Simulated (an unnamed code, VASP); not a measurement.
# GaSe in two plane-wave programs

Wanted: the spread between two codes on one cell, functional and k mesh. The cell is taken from a series of runs on this material, whose earlier steps may have relaxed, scaled, displaced or heated it; both programs get it as it stands.

Calculated with the unnamed code; plane waves, with VASP 6.6.1 beside it; PBEsol.

### 1. Starting point

Symmetry: P6_3/mmc, No. 194, hexagonal system. Conventional cell: a = 3.746 Å, b = 3.746 Å, c = 16.381 Å, α = 90.00°, β = 90.00°, γ = 120.00°. Ga has 1 Ga at 2.43 Å and 3 Se at 2.46 Å nearest. Nearest to Se lie 3 Ga at 2.46 Å. Farther neighbours and most contacts between anions are not listed.

Structure file:

```xyz
8
Lattice="3.7462 0.0000 0.0000 -1.8731 3.2443 0.0000 0.0000 0.0000 16.3814" Properties=species:S:1:pos:R:3 pbc="T T T"
Ga    0.0000    2.1629    2.8793
Ga    1.8731    1.0814   11.0700
Ga    0.0000    2.1629    5.3114
Ga    1.8731    1.0814   13.5022
Se    0.0000    2.1629    9.8977
Se    1.8731    1.0814    1.7070
Se    0.0000    2.1629   14.6745
Se    1.8731    1.0814    6.4838
```

### 2. VASP: zone-centre phonons, PBEsol

Second derivatives magnify differences that forces hide, and they need a tight electronic threshold.

Lines of VASP's logs that name or quote its potential files are left out.

File INCAR:

```
SYSTEM = GaSe
PREC = Accurate
ENCUT = 500
EDIFF = 1E-08
NELM = 120
ISMEAR = 0
SIGMA = 0.01
LREAL = .FALSE.
ALGO = Normal
GGA = PS
NBANDS = 47
LORBIT = 11
LWAVE = .FALSE.
LCHARG = .FALSE.
ISIF = 2
IBRION = 8
LASPH = .TRUE.
GGA_COMPAT = .FALSE.
EFERMI = MIDGAP
KPAR = 2
```

File POSCAR:

```
GaSe
1.0
    3.7461993917      0.0000000000      0.0000000000
   -1.8730996958      3.2443038408      0.0000000000
    0.0000000000      0.0000000000     16.3814498279
Ga Se
4 4
Direct
    0.3333333333      0.6666666667      0.1757652959
    0.6666666667      0.3333333333      0.6757652959
    0.3333333333      0.6666666667      0.3242347041
    0.6666666667      0.3333333333      0.8242347041
    0.3333333333      0.6666666667      0.6042015061
    0.6666666667      0.3333333333      0.1042015061
    0.3333333333      0.6666666667      0.8957984939
    0.6666666667      0.3333333333      0.3957984939
```

File KPOINTS:

```
Automatic mesh
0
Gamma
9 9 2
0 0 0
```

Potentials, in the order of the species: Ga_d and Se (PBE family, release 64).

Command:

```bash
$ mpirun -np 2 vasp_std
```

Numbers of over 12 decimals in the logs are rounded to 6 here.

What it wrote:

```text
[banner, memory and clock lines left out]
running    2 mpi-ranks, on    1 nodes
 distrk:  each k-point on    1 cores,    2 groups
 distr:  one band on    1 cores,    1 groups

 POSCAR found type information on POSCAR GaSe
 POSCAR found :  2 types and       8 ions
|                                                                             |
|               ----> ADVICE to this user running VASP <----                  |
|                                                                             |
|     You enforced a specific xc type in the INCAR file but a different       |
|     [... a line on the potential file left out ...]
|     I HOPE YOU KNOW WHAT YOU ARE DOING!                                     |
|                                                                             |

 LDA part: xc-table for (Slater+PW92), standard interpolation
 POSCAR, INCAR and KPOINTS ok, starting setup
 FFT: planning ... GRIDC
 FFT: planning ... GRID_SOFT
 FFT: planning ... GRID
 WAVECAR not read
 entering main loop
       N       E                     dE             d eps       ncg     rms          rms(c)
DAV:   1     0.724786694092E+03    0.72479E+03   -0.33784E+04  2431   0.220E+03
DAV:   2     0.925311621234E+02   -0.63226E+03   -0.60818E+03  2421   0.613E+02
DAV:   3    -0.254783147753E+02   -0.11801E+03   -0.11342E+03  2681   0.178E+02
DAV:   4    -0.336063651621E+02   -0.81281E+01   -0.80591E+01  2769   0.492E+01
DAV:   5    -0.338551396125E+02   -0.24877E+00   -0.24846E+00  2743   0.860E+00    0.766E+00
DAV:   6    -0.333603718866E+02    0.49477E+00   -0.77030E-01  3277   0.142E+01    0.454E+00
DAV:   7    -0.332485400920E+02    0.11183E+00   -0.62621E-01  2673   0.439E+00    0.616E-01
DAV:   8    -0.332508128599E+02   -0.22728E-02   -0.10480E-01  2565   0.320E+00    0.416E-01
DAV:   9    -0.332515634447E+02   -0.75058E-03   -0.10874E-02  2855   0.864E-01    0.133E-01
DAV:  10    -0.332515268637E+02    0.36581E-04   -0.20196E-03  2996   0.260E-01    0.659E-02
DAV:  11    -0.332516614653E+02   -0.13460E-03   -0.45894E-04  2706   0.894E-02    0.251E-02
DAV:  12    -0.332516679519E+02   -0.64866E-05   -0.53142E-05  2695   0.556E-02    0.236E-02
DAV:  13    -0.332516747915E+02   -0.68395E-05   -0.17755E-05  2604   0.236E-02    0.336E-03
DAV:  14    -0.332516743098E+02    0.48164E-06   -0.37310E-06  2965   0.223E-02    0.257E-03
DAV:  15    -0.332516744796E+02   -0.16980E-06   -0.47526E-07  2899   0.440E-03    0.822E-04
DAV:  16    -0.332516745077E+02   -0.28025E-07   -0.99615E-08  2462   0.169E-03    0.329E-04
DAV:  17    -0.332516744942E+02    0.13433E-07   -0.11682E-08  1910   0.559E-04    0.107E-04
DAV:  18    -0.332516744916E+02    0.26121E-08   -0.43108E-09  1638   0.697E-04
   1 F= -.33251674E+02 E0= -.33251674E+02  d E =0.000000E+00
 Linear response reoptimize wavefunctions to high precision
DAV:   1    -0.332516744915E+02    0.61846E-10   -0.10967E-09  1534   0.261E-04
DAV:   2    -0.332516744915E+02    0.40018E-10   -0.35125E-10  1478   0.124E-04
 Linear response DOF=           4
 Linear response progress:
  Degree of freedom:   1/  4
       N       E                     dE             d eps       ncg     rms          rms(c)
RMM:   1    -0.162785178539E+00   -0.16279E+00    0.11379E-01 10791   0.500E+00
RMM:   2    -0.162724942780E+00    0.60236E-04   -0.35688E-02 13936   0.884E-01    0.407E-02
RMM:   3    -0.162724474048E+00    0.46873E-06   -0.47595E-03 15086   0.270E-01    0.351E-02
RMM:   4    -0.162650528335E+00    0.73946E-04   -0.43373E-04 15538   0.959E-02    0.211E-02
RMM:   5    -0.162610688208E+00    0.39840E-04   -0.31377E-05 15604   0.352E-02    0.207E-03
RMM:   6    -0.162603553313E+00    0.71349E-05    0.11026E-05 15737   0.143E-02    0.874E-04
RMM:   7    -0.162604753725E+00   -0.12004E-05    0.15542E-05 15703   0.620E-03    0.261E-04
RMM:   8    -0.162607404131E+00   -0.26504E-05    0.40458E-06 15745   0.291E-03    0.121E-04
RMM:   9    -0.162608693338E+00   -0.12892E-05    0.44040E-06 15932   0.144E-03    0.251E-05
RMM:  10    -0.162609017592E+00   -0.32425E-06    0.19987E-06 15972   0.752E-04    0.252E-05
RMM:  11    -0.162609369450E+00   -0.35186E-06    0.12946E-06 15922   0.426E-04    0.796E-06
RMM:  12    -0.162609463696E+00   -0.94246E-07    0.14034E-06 15639   0.263E-04    0.227E-06
RMM:  13    -0.162609510902E+00   -0.47206E-07    0.72841E-07 15076   0.178E-04    0.399E-06
RMM:  14    -0.162609554651E+00   -0.43749E-07    0.65245E-07 15344   0.134E-04    0.212E-06
RMM:  15    -0.162609597935E+00   -0.43284E-07    0.35381E-07 15517   0.111E-04    0.154E-06
RMM:  16    -0.162609625250E+00   -0.27315E-07    0.24631E-07 15795   0.993E-05    0.416E-07
RMM:  17    -0.162609641705E+00   -0.16455E-07    0.12683E-07 15998   0.923E-05    0.254E-07
RMM:  18    -0.162609647280E+00   -0.55749E-08    0.91005E-08 15957   0.885E-05    0.180E-07
 first order change of Fermi-energy   0.79365E-05
 force on displaced ion       1 direction 1 :  -6.029  -0.000  -0.000
 Linear response progress:
  Degree of freedom:   2/  4
       N       E                     dE             d eps       ncg     rms          rms(c)
RMM:   1    -0.182056125713E+00   -0.18206E+00    0.16012E-02  3150   0.509E+00
RMM:   2    -0.177503334401E+00    0.45528E-02   -0.42226E-02  3805   0.106E+00    0.758E-02
RMM:   3    -0.177004883130E+00    0.49845E-03   -0.49905E-03  4339   0.319E-01    0.428E-02
RMM:   4    -0.176826116825E+00    0.17877E-03   -0.92627E-04  4284   0.112E-01    0.239E-02
RMM:   5    -0.176661817721E+00    0.16430E-03   -0.23502E-04  4346   0.516E-02    0.575E-03
RMM:   6    -0.176658139519E+00    0.36782E-05   -0.12189E-04  4381   0.204E-02    0.315E-03
RMM:   7    -0.176656565974E+00    0.15735E-05   -0.43785E-05  4517   0.861E-03    0.116E-03
RMM:   8    -0.176659029967E+00   -0.24640E-05   -0.32398E-05  4448   0.344E-03    0.398E-04
RMM:   9    -0.176658099601E+00    0.93037E-06   -0.12782E-05  4397   0.178E-03    0.179E-04
RMM:  10    -0.176657590616E+00    0.50898E-06   -0.94067E-06  4507   0.831E-04    0.755E-05
RMM:  11    -0.176657175068E+00    0.41555E-06   -0.58950E-06  4410   0.409E-04    0.311E-05
RMM:  12    -0.176656804942E+00    0.37013E-06   -0.17765E-06  4387   0.247E-04    0.144E-05
RMM:  13    -0.176656903094E+00   -0.98152E-07   -0.21753E-06  4736   0.160E-04    0.657E-06
RMM:  14    -0.176656830231E+00    0.72863E-07   -0.13649E-06  4662   0.117E-04    0.275E-06
RMM:  15    -0.176656860635E+00   -0.30404E-07   -0.16029E-06  4723   0.987E-05    0.218E-06
RMM:  16    -0.176656818863E+00    0.41772E-07   -0.11477E-06  4427   0.914E-05    0.738E-07
RMM:  17    -0.176656833478E+00   -0.14615E-07   -0.13080E-06  4661   0.872E-05    0.506E-07
RMM:  18    -0.176656793397E+00    0.40081E-07   -0.89932E-07  4478   0.852E-05    0.312E-07
RMM:  19    -0.176656798214E+00   -0.48174E-08   -0.94799E-07  4531   0.845E-05    0.103E-07
RMM:  20    -0.176656792951E+00    0.52634E-08   -0.89116E-07  4330   0.842E-05    0.856E-08
 first order change of Fermi-energy  -0.22886E+00
 force on displaced ion       1 direction 3 :  -0.000  -0.000 -14.321
 Linear response progress:
  Degree of freedom:   3/  4
       N       E                     dE             d eps       ncg     rms          rms(c)
RMM:   1    -0.802070553016E-01   -0.80207E-01    0.70543E-02 16044   0.105E+00
RMM:   2    -0.782808106280E-01    0.19262E-02   -0.59888E-03 13842   0.403E-01    0.107E-01
RMM:   3    -0.789144323918E-01   -0.63362E-03   -0.10722E-03 15463   0.112E-01    0.440E-02
RMM:   4    -0.791464811047E-01   -0.23205E-03   -0.68515E-05 15341   0.336E-02    0.161E-02
RMM:   5    -0.792644743647E-01   -0.11799E-03   -0.15842E-05 15667   0.151E-02    0.579E-03
RMM:   6    -0.792335135360E-01    0.30961E-04   -0.96172E-07 14759   0.432E-03    0.148E-03
RMM:   7    -0.792391710828E-01   -0.56575E-05    0.46379E-08 15430   0.140E-03    0.762E-04
RMM:   8    -0.792410013347E-01   -0.18303E-05   -0.35783E-09 14677   0.540E-04    0.174E-04
RMM:   9    -0.792402576474E-01    0.74369E-06   -0.58345E-08 15635   0.215E-04    0.379E-05
RMM:  10    -0.792402994479E-01   -0.41801E-07   -0.25861E-08 15020   0.114E-04    0.429E-06
RMM:  11    -0.792403047402E-01   -0.52922E-08   -0.65032E-08 15214   0.874E-05    0.244E-06
 first order change of Fermi-energy  -0.33614E-04
 force on displaced ion       5 direction 1 :  -6.092   0.001   0.001
 Linear response progress:
  Degree of freedom:   4/  4
       N       E                     dE             d eps       ncg     rms          rms(c)
RMM:   1    -0.116696705468E+00   -0.11670E+00    0.63394E-02  5816   0.104E+00
RMM:   2    -0.112373485674E+00    0.43232E-02   -0.51441E-03  3667   0.414E-01    0.963E-02
RMM:   3    -0.112309536703E+00    0.63949E-04   -0.90883E-04  4044   0.165E-01    0.369E-02
RMM:   4    -0.112322511523E+00   -0.12975E-04   -0.30082E-04  4106   0.620E-02    0.181E-02
RMM:   5    -0.112284816125E+00    0.37695E-04    0.56295E-05  4134   0.347E-02    0.853E-03
RMM:   6    -0.112282048222E+00    0.27679E-05    0.11054E-04  4444   0.122E-02    0.593E-03
RMM:   7    -0.112283687610E+00   -0.16394E-05    0.57430E-05  4022   0.572E-03    0.835E-04
RMM:   8    -0.112288233984E+00   -0.45464E-05    0.29043E-05  4132   0.211E-03    0.582E-04
RMM:   9    -0.112292699194E+00   -0.44652E-05    0.12235E-06  4280   0.101E-03    0.202E-04
RMM:  10    -0.112293136757E+00   -0.43756E-06    0.51040E-07  4397   0.436E-04    0.103E-04
RMM:  11    -0.112293521195E+00   -0.38444E-06    0.13922E-06  4503   0.223E-04    0.418E-05
RMM:  12    -0.112293639332E+00   -0.11814E-06    0.15692E-06  4123   0.150E-04    0.134E-05
RMM:  13    -0.112293682287E+00   -0.42956E-07    0.15152E-06  4582   0.105E-04    0.593E-06
RMM:  14    -0.112293682483E+00   -0.19517E-09    0.18221E-06  4520   0.877E-05    0.220E-06
RMM:  15    -0.112293687219E+00   -0.47369E-08    0.16283E-06  4750   0.818E-05    0.139E-06
RMM:  16    -0.112293685256E+00    0.19636E-08    0.18367E-06  4357   0.796E-05    0.477E-07
RMM:  17    -0.112293684066E+00    0.11895E-08    0.15694E-06  4023   0.791E-05    0.182E-07
RMM:  18    -0.112293684606E+00   -0.53947E-09    0.18656E-06  3763   0.789E-05    0.127E-07
RMM:  19    -0.112293685278E+00   -0.67180E-09    0.16760E-06  3657   0.790E-05    0.875E-08
 first order change of Fermi-energy   0.22334E+00
 force on displaced ion       5 direction 3 :  -0.000   0.000  -8.017
 Linear response finished
```

(Part 1 of 3 ends here.)

[Lines on the potential files, build, host, timing and source positions are cut from VASP's logs without a mark.]

[Logs are printed without paths, hosts, clocks, repeated set-up lines and the standing remarks that a program may print on its own settings, such as how far it seeks lower states.]

[Hosts, paths, dates, database ids (printed as entryN), source tags and the programs' standing remarks are cut or masked in the printed files.]

[VASP runs that did not converge can be left out without a line of their own.]
